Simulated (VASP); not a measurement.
# PbSe (Fmm2) in VASP: notebook

PbSe is run at these levels: LDA; tasks: single point.

All numbers are computed with VASP 6.6.1; they aren't measurements. Logs are shortened: lines on timing, memory, paths and dates and some standing lists are left out, and cuts for length are marked.

**1. The cell of the first run**

The typed cell holds 4 atoms: a = 12.373 Å, b = 4.289 Å, c = 12.369 Å, α = 80.07°, β = 19.96°, γ = 79.97°.

**2. Single point, LDA (strain zz of +0.005, then relaxed in part)**

The input, INCAR:

```
PREC = Accurate
ENCUT = 520
EDIFF = 1E-6
ISMEAR = 0
SIGMA = 0.01
LREAL = False
LASPH = True
NELM = 80
ALGO = Normal
ISIF = 2
LWAVE = False
LCHARG = True
LELF = True
LVHAR = True
NBANDS = 28
```

The input, KPOINTS:

```
Automatic mesh
0
Gamma
  6 6 6
```

The input, POSCAR:

```
PbSe
1.0
    0.0000000000     11.9937984288      3.0400336197
    3.0249579013      0.0000000000      3.0400336197
    3.0249579013     11.9937984288      0.0000000000
Pb Se
2 2
Direct
    0.1846550010      0.7985486670      0.2014513330
    0.7985486670      0.1846550010      0.8153449990
    0.6828782298      0.2999191023      0.7000808977
    0.2999191023      0.6828782298      0.3171217702
```

Potentials or basis: VASP PAW LDA potentials, release 64 (Pb_d, Se).

The run is started by

```bash
$ cat potpaw_LDA.64/Pb_d/POTCAR potpaw_LDA.64/Se/POTCAR > POTCAR
$ mpirun -np 1 vasp_std > vasp.out
```

OUTCAR:

```text
PREC = Accurate
   ENCUT = 520
   EDIFF = 1E-6
   ISMEAR = 0
   LREAL = False
   LASPH = True
   NELM = 80
   ISIF = 2

 ion  position               nearest neighbor table
   1  0.185  0.799  0.201-   4 2.77   3 3.03   3 3.03   3 3.04   3 3.04   2 4.08   2 4.08   2 4.09
                             2 4.09
   2  0.799  0.185  0.815-   3 2.77   4 3.03   4 3.03   4 3.04   4 3.04   1 4.08   1 4.08   1 4.09
                             1 4.09
   3  0.683  0.300  0.700-   2 2.77   1 3.03   1 3.03   1 3.04   1 3.04
   4  0.300  0.683  0.317-   1 2.77   2 3.03   2 3.03   2 3.04   2 3.04

  LATTYP: Found a face centered orthorhombic cell.
 ALAT       =     6.0499158026
 B/A-ratio  =     1.0049837779
 C/A-ratio  =     3.9649472225

  Lattice vectors:

 A1 = (   0.0000000000,  11.9937984288,   3.0400336197)
 A2 = (  -3.0249579013,  11.9937984288,   0.0000000000)
 A3 = (  -3.0249579013,   0.0000000000,   3.0400336197)

Analysis of symmetry for initial positions (statically):
=====================================================================
 Subroutine PRICEL returns:
 Original cell was already a primitive cell.

 Routine SETGRP: Setting up the symmetry group for a
 face centered orthorhombic supercell.

 Subroutine GETGRP returns: Found  4 space group operations
 (whereof  4 operations were pure point group operations)
 out of a pool of  8 trial point group operations.

The static configuration has the point symmetry C_2v.

Analysis of symmetry for dynamics (positions and initial velocities):
=====================================================================
 Subroutine PRICEL returns:
 Original cell was already a primitive cell.

 Routine SETGRP: Setting up the symmetry group for a
 face centered orthorhombic supercell.

 Subroutine GETGRP returns: Found  4 space group operations
 (whereof  4 operations were pure point group operations)
 out of a pool of  8 trial point group operations.

The dynamic configuration has the point symmetry C_2v.

 Subroutine INISYM returns: Found  4 space group operations
 (whereof  4 operations are pure point group operations),
 and found     1 'primitive' translations

----------------------------------------------------------------------------------------

                                     Primitive cell

  volume of cell :     220.5893

  direct lattice vectors                    reciprocal lattice vectors
     0.000000000 11.993798429  3.040033620    -0.165291557  0.041688211  0.164471865
     3.024957901  0.000000000  3.040033620     0.165291557 -0.041688211  0.164471865
     3.024957901 11.993798429  0.000000000     0.165291557  0.041688211 -0.164471865

  length of vectors
    12.373075816  4.288609881 12.369380383     0.236875917  0.236875917  0.236875917

  position of ions in fractional coordinates (direct lattice)
     0.184655001  0.798548667  0.201451333
     0.798548667  0.184655001  0.815344999
     0.682878230  0.299919102  0.700080898
     0.299919102  0.682878230  0.317121770

  ion indices of the primitive-cell ions
   primitive index   ion index
                 1           1
                 2           2
                 3           3
                 4           4

----------------------------------------------------------------------------------------

 KPOINTS: Automatic mesh

Automatic generation of k-mesh.
 Grid dimensions read from file:
 generate k-points for:    6    6    6

 Generating k-lattice:

  Cartesian coordinates                     Fractional coordinates (reciprocal lattice)
    -0.027548593  0.006948035  0.027411978     0.166666667 -0.000000000  0.000000000
     0.027548593 -0.006948035  0.027411978    -0.000000000  0.166666667  0.000000000
     0.027548593  0.006948035 -0.027411978     0.000000000  0.000000000  0.166666667

  Length of vectors
     0.039479320  0.039479320  0.039479320

  Shift w.r.t. Gamma in fractional coordinates (k-lattice)
     0.000000000  0.000000000  0.000000000

 Subroutine IBZKPT returns following result:
 ===========================================

 Found     46 irreducible k-points:

 Following reciprocal coordinates:
            Coordinates               Weight
  0.000000  0.000000  0.000000      1.000000
  0.166667  0.000000  0.000000      8.000000
  0.333333  0.000000  0.000000      8.000000
  0.500000  0.000000  0.000000      4.000000
  0.166667  0.166667  0.000000      2.000000
  0.333333  0.166667  0.000000      8.000000
[... 16 lines left out ...]
 -0.166667  0.166667  0.166667      8.000000
  0.500000  0.333333  0.166667      4.000000
 [... further k-points ...]
   k-points           NKPTS =     46   k-points in BZ     NKDIM =     46   number of bands    NBANDS=     28
   number of dos      NEDOS =    301   number of ions     NIONS =      4
   total plane-waves  NPLWV = 294912
   dimension x,y,z NGX =    96 NGY =   32 NGZ =   96
   dimension x,y,z NGXF=   192 NGYF=   64 NGZF=  192
   ions per type =               2   2
   NGX,Y,Z   is equivalent  to a cutoff of  12.90, 12.40, 12.90 a.u.
   NGXF,Y,Z  is equivalent  to a cutoff of  25.80, 24.81, 25.81 a.u.
 SYSTEM =  unknown system
   PREC   = accura    normal or accurate (medium, high low for compatibility)
   ISTART =      0    job   : 0-new  1-cont  2-samecut
   ICHARG =      2    charge: 1-file 2-atom 10-const
   ISPIN  =      1    spin polarized calculation?
   LNONCOLLINEAR =      F non collinear calculations
   LSORBIT =      F    spin-orbit coupling
   LASPH  =      T    aspherical Exc in radial PAW
   ENCUT  =  520.0 eV  38.22 Ry    6.18 a.u.  23.01  7.97 23.00*2*pi/ulx,y,z
   NELM   =     80;   NELMIN=  2; NELMDL= -5     # of ELM steps
   EDIFF  = 0.1E-05   stopping-criterion for ELM
   LREAL  =      F    real-space projection
   EDIFFG = 0.1E-04   stopping-criterion for IOM
   NSW    =      0    number of steps for IOM
   IBRION =     -1    ionic relax: 0-MD 1-quasi-New 2-CG
   NFREE  =      0    steps in history (QN), initial steepest desc. (CG)
   ISIF   =      2    stress and relaxation
   ISYM   =      2    0-nonsym 1-usesym 2-fastsym
   POTIM  = 0.5000    time-step for ionic-motion
   TEBEG  =    0.0;   TEEND  =   0.0 temperature during run
   PSTRESS=    0.0 pullay stress
   NELECT =      40.0000    total number of electrons
   NUPDOWN=      -1.0000    fix difference up-down
   EMIN   =  10.00;   EMAX   =-10.00  energy-range for DOS
   EFERMI =   0.00;   METHOD = LEGACY
   ISMEAR =     0;   SIGMA  =   0.01  broadening in eV -4-tet -1-fermi 0-gaus
   EFERMI_NEDOS =   21; number of points for ismear=-14 and -15
   IALGO  =     38    algorithm
   IMIX   =      4    mixing-type and parameters
     AMIX     =   0.40;   BMIX     =  1.00
     AMIX_MAG =   1.60;   BMIX_MAG =  1.00
  volume/ion in A,a.u.               =      55.15       372.15
  Fermi-wavevector in a.u.,A,eV,Ry     =   0.926616  1.751051 11.682208  0.858618
  Thomas-Fermi vector in A             =   2.052598
   LORBIT       =      0    0 simple, 1 ext, 2 COOP (PROOUT), +10 PAW based schemes
   GGA     = CA    functional components
   LHFCALC =     F    Hartree Fock is set to
   AEXX    =    0.0000 exact exchange contribution
   IVDW    =     0    specifies the selected vdW correction
   LEPSILON=     F    determine dielectric tensor
   LRPA    =     F    only Hartree local field effects (RPA)
 non-spin polarized calculation
 Gauss-broadening in eV      SIGMA  =   0.01
  energy-cutoff  :      520.00
  volume of cell :      220.59
 maximum number of plane-waves:      5984
 NGX is ok and might be reduce to    96
   NGX = 45   NGY = 15   NGZ = 45

 number of electron      40.0000002 magnetization

 Free energy of the ion-electron system (eV)
  ---------------------------------------------------
  ext. energy  EPLUGINS =         0.00000000
  ---------------------------------------------------
  free energy    TOTEN  =       -18.31181479 eV

  energy without entropy =      -18.31181479  energy(sigma->0) =      -18.31181479

 E-fermi :  -0.0058     XC(G=0):  -5.8705

 val. band max:       -0.0585673832   @ k =  -0.3333  -0.0000   0.1667
 cond. band min:       1.5521099911   @ k =  -0.3333  -0.0000   0.1667
 fundamental gap:      1.6106773743
 Fermi energy:        -0.0057967724

 k-point     1 :       0.0000    0.0000    0.0000
  band No.  band energies     occupation
      1     -16.4440      2.00000
      2     -16.2991      2.00000
      3     -16.2945      2.00000
      4     -16.2778      2.00000
      5     -16.2741      2.00000
      6     -16.2734      2.00000
[... 20 lines left out ...]
     27       5.8770      0.00000
     28       5.9884      0.00000

 k-point     2 :       0.1667    0.0000    0.0000
  band No.  band energies     occupation
      1     -16.4258      2.00000
      2     -16.3007      2.00000
      3     -16.2878      2.00000
      4     -16.2858      2.00000
      5     -16.2795      2.00000
      6     -16.2721      2.00000
[... 20 lines left out ...]
     27       5.1087      0.00000
     28       5.8212      0.00000

 k-point     3 :       0.3333    0.0000    0.0000
  band No.  band energies     occupation
      1     -16.3838      2.00000
      2     -16.3131      2.00000
      3     -16.2997      2.00000
      4     -16.2945      2.00000
      5     -16.2796      2.00000
      6     -16.2619      2.00000
[... 20 lines left out ...]
     27       5.1126      0.00000
     28       6.5673      0.00000

 k-point     4 :       0.5000    0.0000    0.0000
  band No.  band energies     occupation
      1     -16.3414      2.00000
      2     -16.3414      2.00000
      3     -16.3044      2.00000
      4     -16.3044      2.00000
      5     -16.2716      2.00000
      6     -16.2716      2.00000
[... 578 lines left out ...]
     27       5.9804      0.00000
     28       6.3658      0.00000

 k-point    23 :      -0.1667    0.1667    0.1667
  band No.  band energies     occupation
      1     -16.3876      2.00000
      2     -16.3349      2.00000
      3     -16.2949      2.00000
      4     -16.2939      2.00000
      5     -16.2817      2.00000
      6     -16.2596      2.00000
[... 20 lines left out ...]
     27       5.2610      0.00000
     28       6.3219      0.00000

 k-point    24 :       0.5000    0.3333    0.1667
  band No.  band energies     occupation
      1     -16.4041      2.00000
      2     -16.3792      2.00000
      3     -16.2908      2.00000
      4     -16.2882      2.00000
      5     -16.2864      2.00000
      6     -16.2665      2.00000
[... 20 lines left out ...]
     27       5.7961      0.00000
     28       6.2671      0.00000

 [... further k-points ...]
[... 5 lines left out ...]
  --------------------------------------------------------------------------------------
  -------------------------------------------------------------------------------------
  Total        0.0625559      0.0882113     -0.4067525      0.0000000      0.0000000      0.0000000
  in kB        0.4543538      0.6406933     -2.9543121      0.0000000      0.0000000      0.0000000
  external PRESSURE =      -0.6197550 kB  Pullay stress =       0.0000000 kB

 VOLUME and BASIS-vectors are now :
 -----------------------------------------------------------------------------
  energy-cutoff  :      520.00
  volume of cell :      220.59
      direct lattice vectors                 reciprocal lattice vectors
     0.000000000 11.993798429  3.040033620    -0.165291557  0.041688211  0.164471865
     3.024957901  0.000000000  3.040033620     0.165291557 -0.041688211  0.164471865
     3.024957901 11.993798429  0.000000000     0.165291557  0.041688211 -0.164471865

 POSITION                                       TOTAL-FORCE (eV/Angst)
 -----------------------------------------------------------------------------------
      3.02496      4.63088      2.98897         0.000000     -0.025798     -0.000611
      3.02496     19.35672      2.98897         0.000000      0.025798     -0.000611
      3.02496     16.58693      2.98774         0.000000     -0.017060      0.000611
      3.02496      7.40066      2.98774         0.000000      0.017060      0.000611
 -----------------------------------------------------------------------------------
    total drift:                                0.000009     -0.000003     -0.000002

  FREE ENERGIE OF THE ION-ELECTRON SYSTEM (eV)
  ---------------------------------------------------
  free  energy   TOTEN  =       -18.3118147938 eV

  energy  without entropy=      -18.3118147938  energy(sigma->0) =      -18.31181479
```

It took 6.8 min on 1 thread of Intel Xeon 6975P-C (Granite Rapids), shared host; peak memory 0.58 GiB.

Results:

```yaml
Free_energy: -18.3118 eV
Pressure: -0.1 GPa
Largest_force: 0.026 eV/Å
Band_gap_on_the_k_mesh: 1.61 eV
```

Forces in eV/Å, atoms in the order of the input:
```
Pb   0.000 -0.026 -0.001
Pb   0.000  0.026 -0.001
Se   0.000 -0.017  0.001
Se   0.000  0.017  0.001
```

Stress tensor (GPa, compression positive):
```
 0.05  0.00  0.00
 0.00  0.06  0.00
 0.00  0.00 -0.30
```

Caveat: the cell differs from its parent crystal (strain zz of +0.005, then relaxed in part); spin-orbit coupling is left out, which moves the levels of the heavy elements.

**3. Single point, LDA**

This run uses another cell than the first one, of 54.87 Å³/atom.

The input, INCAR:

```
PREC = Accurate
ENCUT = 520
EDIFF = 1E-6
ISMEAR = 0
SIGMA = 0.01
LREAL = False
LASPH = True
NELM = 60
ALGO = Normal
ISIF = 2
LWAVE = False
LCHARG = False
NBANDS = 28
```

The input, KPOINTS:

```
regular mesh
0
Gamma
  6 6 6
```

The input, POSCAR:

```
PbSe
1.0
    0.0000000000     11.9937984288      3.0249090743
    3.0249579013      0.0000000000      3.0249090743
    3.0249579013     11.9937984288      0.0000000000
Pb Se
2 2
Direct
    0.1846038810      0.7986421735      0.2013578265
    0.7986421735      0.1846038810      0.8153961190
    0.6828358215      0.2999191241      0.7000808759
    0.2999191241      0.6828358215      0.3171641785
```

Potentials or basis: VASP PAW LDA potentials, release 64 (Pb_d, Se).

The run is started by

```bash
$ cat potpaw_LDA.64/Pb_d/POTCAR potpaw_LDA.64/Se/POTCAR > POTCAR
$ mpirun -np 1 vasp_std > vasp.out
```

Run time: 7.4 min. Hardware: 1 thread of Intel Xeon 6975P-C (Granite Rapids), shared host; peak memory 0.58 GiB.

It converged, with:

- Free energy: -18.3126 eV
- Pressure: 0.1 GPa
- Largest force: 0.026 eV/Å
- Band gap on the k mesh: 1.60 eV

Forces on the atoms (eV/Å):
```
Pb   0.000 -0.026 -0.001
Pb   0.000  0.026 -0.001
Se   0.000 -0.017  0.001
Se   0.000  0.017  0.001
```

Levels at points of the mesh, in eV from the valence-band top:
```csv
k point,band 18,band 19,band 20,band 21,band 22,band 23
"(0.00, 0.00, 0.00)",-1.53,-1.53,-0.45,2.01,4.03,4.44
"(0.50, 0.00, 0.00)",-0.97,0.00,0.00,1.60,1.60,2.49
"(0.50, 0.50, 0.00)",-3.08,-1.49,-1.48,3.76,3.77,5.07
"(0.50, 0.00, 0.50)",-1.53,-1.53,-0.45,1.93,4.44,4.83
"(0.00, 0.50, 0.50)",-3.08,-1.49,-1.48,3.76,3.77,5.07
```

Caveat: spin-orbit coupling is left out, which moves the levels of the heavy elements. A k mesh can miss the band edges.

**4. Single point, LDA**

This run uses another cell than the first one, of 54.87 Å³/atom.

The input, INCAR:

```
PREC = Accurate
ENCUT = 520
EDIFF = 1E-6
ISMEAR = 0
SIGMA = 0.01
LREAL = F
LASPH = T
NELM = 60
ALGO = Normal
ISIF = 2
LWAVE = F
LCHARG = F
GGA = CA
NBANDS = 28
```

The input, KPOINTS:

```
Automatic mesh
0
Gamma
  6 6 6
```

POSCAR is that of step 3.

The run is started by

```bash
$ cat potpaw_LDA.64/Pb_d/POTCAR potpaw_LDA.64/Se/POTCAR > POTCAR
$ mpirun -np 1 vasp_std > vasp.out
```

Wall time 6.5 min (1 thread of Intel Xeon 6975P-C (Granite Rapids), shared host); peak memory 0.58 GiB.

It converged, with:

* Free energy: -18.3126 eV
* Pressure: 0.1 GPa
* Largest force: 0.026 eV/Å
* Band gap on the k mesh: 1.60 eV

Forces on the atoms (eV/Å):
```
Pb   0.000 -0.026 -0.001
Pb   0.000  0.026 -0.001
Se   0.000 -0.017  0.001
Se   0.000  0.017  0.001
```

Levels at points of the mesh, in eV from the valence-band top:
```tsv
k point	band 17	band 18	band 19	band 20	band 21	band 22	band 23	band 24
(0.00, 0.00, 0.00)	-2.63	-1.53	-1.53	-0.45	2.01	4.03	4.44	5.23
(0.50, 0.00, 0.00)	-0.97	-0.97	0.00	0.00	1.60	1.60	2.49	2.49
(0.50, 0.50, 0.00)	-3.08	-3.08	-1.49	-1.48	3.76	3.77	5.07	5.09
(0.50, 0.00, 0.50)	-2.63	-1.53	-1.53	-0.45	1.93	4.44	4.83	5.01
(0.00, 0.50, 0.50)	-3.08	-3.08	-1.49	-1.48	3.76	3.77	5.07	5.09
```

Caveat: spin-orbit coupling is left out, which moves the levels of the heavy elements. A k mesh can miss the band edges.

**5. Single point, LDA (strain xx of +0.005, then relaxed in part)**

The input, INCAR:

```
  ALGO = Normal
  EDIFF = 1E-7
  ENCUT = 520
  ISIF = 2
  ISMEAR = 0
  LASPH = True
  LCHARG = False
  LREAL = False
  LWAVE = False
  NBANDS = 28
  NELM = 80
  PREC = Accurate
  SIGMA = 0.01
```

The input, KPOINTS:

```
k-points
0
Gamma
  6 6 6
```

The input, POSCAR:

```
PbSe
1.0
    0.0000000000     11.9937984288      3.0249090743
    3.0400826908      0.0000000000      3.0249090743
    3.0400826908     11.9937984288      0.0000000000
Pb Se
2 2
Direct
    0.1846491041      0.7985425400      0.2014574600
    0.7985425400      0.1846491041      0.8153508959
    0.6828842979      0.2999250581      0.7000749419
    0.2999250581      0.6828842979      0.3171157021
```

The run is started by

```bash
$ cat potpaw_LDA.64/Pb_d/POTCAR potpaw_LDA.64/Se/POTCAR > POTCAR
$ mpirun -np 1 vasp_std > vasp.out
```

It took 6.4 min on 1 thread of Intel Xeon 6975P-C (Granite Rapids), shared host; peak memory 0.58 GiB.

The run converged. Its results:

```yaml
Free_energy: -18.3118 eV
Pressure: -0.1 GPa
Largest_force: 0.026 eV/Å
Band_gap_on_the_k_mesh: 1.61 eV
```

Forces in eV/Å, atoms in the order of the input:
```
Pb   0.000 -0.026 -0.001
Pb   0.000  0.026 -0.001
Se   0.000 -0.017  0.001
Se   0.000  0.017  0.001
```

Stress tensor (GPa, compression positive):
```
-0.30  0.00  0.00
 0.00  0.06  0.00
 0.00  0.00  0.05
```

Levels at points of the mesh, in eV from the valence-band top:
| k point | band 18 | band 19 | band 20 | band 21 | band 22 | band 23 |
| --- | --- | --- | --- | --- | --- | --- |
| (0.00, 0.00, 0.00) | -1.51 | -1.47 | -0.42 | 2.03 | 4.06 | 4.46 |
| (0.50, 0.00, 0.00) | -0.96 | 0.00 | 0.00 | 1.61 | 1.61 | 2.50 |
| (0.50, 0.50, 0.00) | -3.02 | -1.48 | -1.44 | 3.77 | 3.82 | 5.10 |
| (0.50, 0.00, 0.50) | -1.51 | -1.47 | -0.42 | 1.96 | 4.46 | 4.85 |
| (0.00, 0.50, 0.50) | -3.02 | -1.48 | -1.44 | 3.78 | 3.80 | 5.08 |

Caveat: the cell differs from its parent crystal (strain xx of +0.005, then relaxed in part); spin-orbit coupling is left out, which moves the levels of the heavy elements.

**6. The runs side by side**

```csv
cell,gap on the mesh (eV),pressure (GPa),largest force (eV/Å)
"a = 12.373, b = 4.289, c = 12.369 Å, angles 80.1, 20.0, 80.0°, 4 atoms",1.61,-0.1,0.03
"a = 12.369, b = 4.278 Å, angles 80.0, 19.9, 80.0°, 4 atoms",1.60,0.1,0.03
"a = 12.369, b = 4.289, c = 12.373 Å, angles 80.0, 20.0, 80.1°, 4 atoms",1.61,-0.1,0.03
```

Alike in all rows: task single point; level LDA; potentials or basis VASP PAW LDA potentials, release 64 (Pb_d, Se); no spin polarisation; k mesh 6 × 6 × 6; cutoff (eV) 520; smearing gaussian 0.01 eV.

Caveats: spin-orbit coupling is left out, which moves the levels of the heavy elements.

Total energies depend on the potentials used, so only differences within one code and one set of settings carry meaning.
